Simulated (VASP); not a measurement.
# From an unnamed-code input to VASP: H3BrO (database structure)

Unnamed-code input

```yaml
crystal:
  lattice:
    - [3.2155408144, -2.5217953717, 0.1448882263]
    - [3.2155408144, 2.5217953717, 0.1448882263]
    - [-1.4173373105, 0.0, 3.8354469856]
  atoms:
    - { symbol: H, position: [0.3145399492, 0.3145399492, 0.3530749046] }
    - { symbol: H, position: [0.6426907763, 0.3145384101, 0.6812437823] }
    - { symbol: H, position: [0.3145384101, 0.6426907763, 0.6812437823] }
    - { symbol: Br, position: [0.0064089929, 0.0064089929, 0.9893540504] }
    - { symbol: O, position: [0.4632398715, 0.4632398715, 0.5325424806] }
kpoints:
  mp_grid: { grid: [6, 6, 6] }
  band_path:
    path:
      - [0.0, 0.0, 0.0]
      - [0.5, 0.5, -0.5]
      - [0.5000070176, 0.3381438026, -0.6618479433]
      - [0.3381645156, -0.3381488891, -0.499981827]
      - [9.6709e-06, -1.8053e-06, -0.4999895878]
      - [1.81698e-05, -0.4190760437, -0.4190546723]
      - [0.4190857666, -2.5432e-06, -0.5809148851]
      - [0.5000120077, -2.3371e-06, -0.4999890561]
    npoints: 1
hamiltonian:
  xc: r2scan
scf:
  occupations: { method: fixed }
  n_extra_bands: 5
output:
  forces: true
  stress: true
  eigenvalues: true
```

**Question.** Translate this input to VASP.

**Answer.** 

INCAR

```
NELM = 120
PREC = Accurate
ISMEAR = 0
NSW = 0
ENCUT = 520
METAGGA = R2SCAN
LCHARG = .FALSE.
NBANDS = 16
ALGO = Normal
EDIFF = 1E-7
ISIF = 2
SIGMA = 0.01
LWAVE = .FALSE.
LASPH = .TRUE.
IBRION = -1
LREAL = .FALSE.
```

KPOINTS

```
KPOINTS created by Atomic Simulation Environment
0
Gamma
6 6 6
0 0 0
```

KPOINTS_OPT

```
special points
8
Reciprocal
0.0000000000 0.0000000000 0.0000000000 1
0.5000000000 0.5000000000 -0.5000000000 1
0.5000070176 0.3381438026 -0.6618479433 1
0.3381645156 -0.3381488891 -0.4999818270 1
0.0000096709 -0.0000018053 -0.4999895878 1
0.0000181698 -0.4190760437 -0.4190546723 1
0.4190857666 -0.0000025432 -0.5809148851 1
0.5000120077 -0.0000023371 -0.4999890561 1
```

POSCAR

```
H  Br O
 1.0000000000000000
     3.2155408143912250   -2.5217953716666051    0.1448882263195886
     3.2155408143912250    2.5217953716666051    0.1448882263195886
    -1.4173373105040488   -0.0000000000000000    3.8354469856215534
 H   Br  O
   3   1   1
Cartesian
  1.5224058529770188 -0.0000000000000000  1.4453463491324989
  2.1124572873616474 -0.8275331183950732  2.7515656501275232
  2.1124572873616474  0.8275331183950732  2.7515656501275232
 -1.3610316525397355 -0.0000000000000000  3.7964721856111527
  2.2243410999585289 -0.0000000000000000  2.1767744585812467
```

VASP ran with the recommended PBE PAW datasets (16 valence electrons in the cell). Other inputs would serve too.

|  | unnamed code | VASP |
| --- | --- | --- |
| gap between bands v and c | 5.00 eV | 5.00 eV |
| least direct gap | 5.00 eV | 5.00 eV |
| pressure | 0.5 GPa | 0.4 GPa |
| largest force | 0.03 eV/Å | 0.09 eV/Å |

The two codes use different PAW datasets and cutoffs. VASP's cell holds 16 valence electrons and the unnamed code's 16. The unnamed code's stress includes a Pulay correction; VASP's doesn't.

Timing: the r2SCAN single point behind this (5 atoms in its input) took 2.9 min of wall time on one MPI rank of Intel Xeon Platinum 8488C. Launch command: `mpirun -np 1 vasp_std`. The host was shared, so the time is rough.
